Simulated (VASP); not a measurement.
# CdTe (R3m) in VASP: notebook

One crystal, CdTe, is run at these levels: PBE, PBEsol; tasks: single point, relaxation of the atoms.

All numbers are computed with VASP 6.6.1; they aren't measurements. Logs are shortened: lines on timing, memory, paths and dates and some standing lists are left out, and cuts for length are marked.

## 1. The cell of the first run

Symmetry: R3m, No. 160, trigonal system. Conventional cell: a = 4.510 Å, b = 4.510 Å, c = 11.213 Å, α = 90.00°, β = 90.00°, γ = 120.00°. Cd (site symmetry 3m) has 4 Te at 2.78 Å as nearest neighbours. Te (site symmetry 3m) has 4 Cd at 2.78 Å as nearest neighbours.

## 2. Single point, PBE (strain trig of +0.005, ions relaxed)

Input file INCAR:

```
  PREC = Accurate
  ENCUT = 520
  EDIFF = 1E-7
  ISMEAR = 0
  SIGMA = 0.01
  LREAL = F
  LASPH = T
  NELM = 100
  ALGO = Normal
  ISIF = 2
  LWAVE = F
  LCHARG = F
  GGA = PE
  NBANDS = 16
```

Input file KPOINTS:

```
Automatic mesh
0
Gamma
  6 6 6
```

Input file POSCAR:

```
CdTe
1.0
    0.0320500000      3.2210250000      3.2210250000
    3.2210250000      0.0320500000      3.2210250000
    3.2210250000      3.2210250000      0.0320500000
Cd Te
1 1
Direct
   -0.0011546633     -0.0011546633     -0.0011546633
    0.7511546633      0.7511546633      0.7511546633
```

Potentials or basis: VASP PAW PBE potentials, release 64 (Cd, Te).

Run with:

```bash
$ cat potpaw_PBE.64/Cd/POTCAR potpaw_PBE.64/Te/POTCAR > POTCAR
$ mpirun -np 1 vasp_std > vasp.out
```

OUTCAR:

```text
PREC = Accurate
   ENCUT = 520
   EDIFF = 1E-7
   ISMEAR = 0
   LREAL = F
   LASPH = T
   NELM = 100
   ISIF = 2
   GGA = PE

 ion  position               nearest neighbor table
   1  0.999  0.999  0.999-   2 2.78   2 2.78   2 2.78   2 2.78
   2  0.751  0.751  0.751-   1 2.78   1 2.78   1 2.78   1 2.78

  LATTYP: Found a trigonal (rhomboedric) cell.
 ALAT       =     4.5553299885
 COS(alpha) =     0.5099250056

  Lattice vectors:

 A1 = (   0.0320500000,   3.2210250000,   3.2210250000)
 A2 = (   3.2210250000,   0.0320500000,   3.2210250000)
 A3 = (   3.2210250000,   3.2210250000,   0.0320500000)

Analysis of symmetry for initial positions (statically):
=====================================================================
 Subroutine PRICEL returns:
 Original cell was already a primitive cell.

 Routine SETGRP: Setting up the symmetry group for a
 trigonal (rhombohedral) supercell.

 Subroutine GETGRP returns: Found  6 space group operations
 (whereof  6 operations were pure point group operations)
 out of a pool of 12 trial point group operations.

The static configuration has the point symmetry C_3v.

Analysis of symmetry for dynamics (positions and initial velocities):
=====================================================================
 Subroutine PRICEL returns:
 Original cell was already a primitive cell.

 Routine SETGRP: Setting up the symmetry group for a
 trigonal (rhombohedral) supercell.

 Subroutine GETGRP returns: Found  6 space group operations
 (whereof  6 operations were pure point group operations)
 out of a pool of 12 trial point group operations.

The dynamic configuration has the point symmetry C_3v.

 Subroutine INISYM returns: Found  6 space group operations
 (whereof  6 operations are pure point group operations),
 and found     1 'primitive' translations

----------------------------------------------------------------------------------------

                                     Primitive cell

  volume of cell :      65.8388

  direct lattice vectors                    reciprocal lattice vectors
     0.032050000  3.221025000  3.221025000    -0.157566380  0.156014002  0.156014002
     3.221025000  0.032050000  3.221025000     0.156014002 -0.157566380  0.156014002
     3.221025000  3.221025000  0.032050000     0.156014002  0.156014002 -0.157566380

  length of vectors
     4.555329988  4.555329988  4.555329988     0.271123407  0.271123407  0.271123407

  position of ions in fractional coordinates (direct lattice)
     0.998845337  0.998845337  0.998845337
     0.751154663  0.751154663  0.751154663

  ion indices of the primitive-cell ions
   primitive index   ion index
                 1           1
                 2           2

----------------------------------------------------------------------------------------

 KPOINTS: Automatic mesh

Automatic generation of k-mesh.
 Grid dimensions read from file:
 generate k-points for:    6    6    6

 Generating k-lattice:

  Cartesian coordinates                     Fractional coordinates (reciprocal lattice)
    -0.026261063  0.026002334  0.026002334     0.166666667 -0.000000000 -0.000000000
     0.026002334 -0.026261063  0.026002334    -0.000000000  0.166666667 -0.000000000
     0.026002334  0.026002334 -0.026261063    -0.000000000 -0.000000000  0.166666667

  Length of vectors
     0.045187235  0.045187235  0.045187235

  Shift w.r.t. Gamma in fractional coordinates (k-lattice)
     0.000000000  0.000000000  0.000000000

 Subroutine IBZKPT returns following result:
 ===========================================

 Found     32 irreducible k-points:

 Following reciprocal coordinates:
            Coordinates               Weight
  0.000000  0.000000  0.000000      1.000000
  0.166667 -0.000000 -0.000000      6.000000
  0.333333 -0.000000 -0.000000      6.000000
  0.500000  0.000000 -0.000000      3.000000
  0.166667  0.166667 -0.000000      6.000000
  0.333333  0.166667 -0.000000     12.000000
[... 16 lines left out ...]
  0.500000  0.500000  0.166667      6.000000
 -0.333333  0.500000  0.166667     12.000000
 [... further k-points ...]
   k-points           NKPTS =     32   k-points in BZ     NKDIM =     32   number of bands    NBANDS=     16
   number of dos      NEDOS =    301   number of ions     NIONS =      2
   total plane-waves  NPLWV =  46656
   dimension x,y,z NGX =    36 NGY =   36 NGZ =   36
   dimension x,y,z NGXF=    72 NGYF=   72 NGZF=   72
   ions per type =               1   1
   NGX,Y,Z   is equivalent  to a cutoff of  13.14, 13.14, 13.14 a.u.
   NGXF,Y,Z  is equivalent  to a cutoff of  26.28, 26.28, 26.28 a.u.
 SYSTEM =  unknown system
   PREC   = accura    normal or accurate (medium, high low for compatibility)
   ISTART =      0    job   : 0-new  1-cont  2-samecut
   ICHARG =      2    charge: 1-file 2-atom 10-const
   ISPIN  =      1    spin polarized calculation?
   LNONCOLLINEAR =      F non collinear calculations
   LSORBIT =      F    spin-orbit coupling
   LASPH  =      T    aspherical Exc in radial PAW
   ENCUT  =  520.0 eV  38.22 Ry    6.18 a.u.   8.47  8.47  8.47*2*pi/ulx,y,z
   NELM   =    100;   NELMIN=  2; NELMDL= -5     # of ELM steps
   EDIFF  = 0.1E-06   stopping-criterion for ELM
   LREAL  =      F    real-space projection
   EDIFFG = 0.1E-05   stopping-criterion for IOM
   NSW    =      0    number of steps for IOM
   IBRION =     -1    ionic relax: 0-MD 1-quasi-New 2-CG
   NFREE  =      0    steps in history (QN), initial steepest desc. (CG)
   ISIF   =      2    stress and relaxation
   ISYM   =      2    0-nonsym 1-usesym 2-fastsym
   POTIM  = 0.5000    time-step for ionic-motion
   TEBEG  =    0.0;   TEEND  =   0.0 temperature during run
   PSTRESS=    0.0 pullay stress
   NELECT =      18.0000    total number of electrons
   NUPDOWN=      -1.0000    fix difference up-down
   EMIN   =  10.00;   EMAX   =-10.00  energy-range for DOS
   EFERMI =   0.00;   METHOD = LEGACY
   ISMEAR =     0;   SIGMA  =   0.01  broadening in eV -4-tet -1-fermi 0-gaus
   EFERMI_NEDOS =   21; number of points for ismear=-14 and -15
   IALGO  =     38    algorithm
   IMIX   =      4    mixing-type and parameters
     AMIX     =   0.40;   BMIX     =  1.00
     AMIX_MAG =   1.60;   BMIX_MAG =  1.00
  volume/ion in A,a.u.               =      32.92       222.15
  Fermi-wavevector in a.u.,A,eV,Ry     =   1.062523  2.007878 15.360375  1.128956
  Thomas-Fermi vector in A             =   2.197977
   LORBIT       =      0    0 simple, 1 ext, 2 COOP (PROOUT), +10 PAW based schemes
   GGA     = PE    functional components
   LHFCALC =     F    Hartree Fock is set to
   AEXX    =    0.0000 exact exchange contribution
   IVDW    =     0    specifies the selected vdW correction
   LEPSILON=     F    determine dielectric tensor
   LRPA    =     F    only Hartree local field effects (RPA)
 non-spin polarized calculation
 Gauss-broadening in eV      SIGMA  =   0.01
  energy-cutoff  :      520.00
  volume of cell :       65.84
 maximum number of plane-waves:      1813
 NGX is ok and might be reduce to    36
   NGX = 17   NGY = 17   NGZ = 17

 number of electron      17.9999998 magnetization

 Free energy of the ion-electron system (eV)
  ---------------------------------------------------
  ext. energy  EPLUGINS =         0.00000000
  ---------------------------------------------------
  free energy    TOTEN  =        -4.71988481 eV

  energy without entropy =       -4.71988481  energy(sigma->0) =       -4.71988481

 E-fermi :   2.7328     XC(G=0):  -8.7309

 val. band max:        2.6878055730   @ k =   0.0000   0.0000   0.0000
 cond. band min:       3.5277536199   @ k =   0.0000   0.0000   0.0000
 fundamental gap:      0.8399480469
 Fermi energy:         2.7328445961

 k-point     1 :       0.0000    0.0000    0.0000
  band No.  band energies     occupation
      1      -8.7092      2.00000
      2      -5.7567      2.00000
      3      -5.7496      2.00000
      4      -5.7496      2.00000
      5      -5.4667      2.00000
      6      -5.4667      2.00000
[... 8 lines left out ...]
     15      12.0712      0.00000
     16      12.0712      0.00000

 k-point     2 :       0.1667   -0.0000   -0.0000
  band No.  band energies     occupation
      1      -8.6008      2.00000
      2      -5.7351      2.00000
      3      -5.7297      2.00000
      4      -5.6633      2.00000
      5      -5.4686      2.00000
      6      -5.4675      2.00000
[... 8 lines left out ...]
     15      11.1527      0.00000
     16      11.1790      0.00000

 k-point     3 :       0.3333   -0.0000   -0.0000
  band No.  band energies     occupation
      1      -8.3842      2.00000
      2      -5.6983      2.00000
      3      -5.6961      2.00000
      4      -5.4654      2.00000
      5      -5.4616      2.00000
      6      -5.3612      2.00000
[... 8 lines left out ...]
     15      11.4877      0.00000
     16      11.6695      0.00000

 k-point     4 :       0.5000    0.0000   -0.0000
  band No.  band energies     occupation
      1      -8.2786      2.00000
      2      -5.6840      2.00000
      3      -5.6835      2.00000
      4      -5.4589      2.00000
      5      -5.4536      2.00000
      6      -5.0788      2.00000
[... 8 lines left out ...]
     15      12.9187      0.00000
     16      13.1863      0.00000
[... 324 lines left out ...]
 k-point    22 :      -0.1667    0.3333    0.1667
  band No.  band energies     occupation
      1      -8.2484      2.00000
      2      -5.6484      2.00000
      3      -5.6402      2.00000
      4      -5.5143      2.00000
      5      -5.4523      2.00000
      6      -5.1236      2.00000
[... 8 lines left out ...]
     15      13.1126      0.00000
     16      14.2785      0.00000

 k-point    23 :       0.5000    0.5000    0.1667
  band No.  band energies     occupation
      1      -8.1860      2.00000
      2      -5.6194      2.00000
      3      -5.5966      2.00000
      4      -5.5412      2.00000
      5      -5.4436      2.00000
      6      -4.9968      2.00000
[... 8 lines left out ...]
     15      13.3629      0.00000
     16      14.2258      0.00000

 k-point    24 :      -0.3333    0.5000    0.1667
  band No.  band energies     occupation
      1      -8.1525      2.00000
      2      -5.6109      2.00000
      3      -5.6051      2.00000
      4      -5.5197      2.00000
      5      -5.4531      2.00000
      6      -4.8649      2.00000
[... 8 lines left out ...]
     15      13.8226      0.00000
     16      14.1618      0.00000

 [... further k-points ...]

------------------------ aborting loop because EDIFF is reached ----------------------------------------

  FORCE on cell =-STRESS in cart. coord.  units (eV):
  Direction    XX          YY          ZZ          XY          YZ          ZX
  --------------------------------------------------------------------------------------
  -------------------------------------------------------------------------------------
  Total        1.8117906      1.8117906      1.8117906     -0.0705779     -0.0705779     -0.0705779
  in kB       44.0896812     44.0896812     44.0896812     -1.7175040     -1.7175040     -1.7175040
  external PRESSURE =      44.0896812 kB  Pullay stress =       0.0000000 kB

 VOLUME and BASIS-vectors are now :
 -----------------------------------------------------------------------------
  energy-cutoff  :      520.00
  volume of cell :       65.84
      direct lattice vectors                 reciprocal lattice vectors
     0.032050000  3.221025000  3.221025000    -0.157566380  0.156014002  0.156014002
     3.221025000  0.032050000  3.221025000     0.156014002 -0.157566380  0.156014002
     3.221025000  3.221025000  0.032050000     0.156014002  0.156014002 -0.157566380

 POSITION                                       TOTAL-FORCE (eV/Angst)
 -----------------------------------------------------------------------------------
      6.46662      6.46662      6.46662         0.000297      0.000297      0.000297
      4.86305      4.86305      4.86305        -0.000297     -0.000297     -0.000297
 -----------------------------------------------------------------------------------
    total drift:                                0.000093      0.000093      0.000093

  FREE ENERGIE OF THE ION-ELECTRON SYSTEM (eV)
  ---------------------------------------------------
  free  energy   TOTEN  =        -4.7198848056 eV

  energy  without entropy=       -4.7198848056  energy(sigma->0) =       -4.71988481
```

Wall time 16 s (1 thread of Intel Xeon 6975P-C (Granite Rapids), shared host); peak memory 0.21 GiB.

Results:

| Quantity | Value |
| --- | --- |
| Free energy | -4.7199 eV |
| Pressure | 4.4 GPa |
| Band gap on the k mesh | 0.84 eV, direct |

Stress tensor (GPa, compression positive):
```
 4.41 -0.17 -0.17
-0.17  4.41 -0.17
-0.17 -0.17  4.41
```

Caveat: spin-orbit coupling is left out, which moves the levels of the heavy elements.

(Part 1 of 3 ends here.)
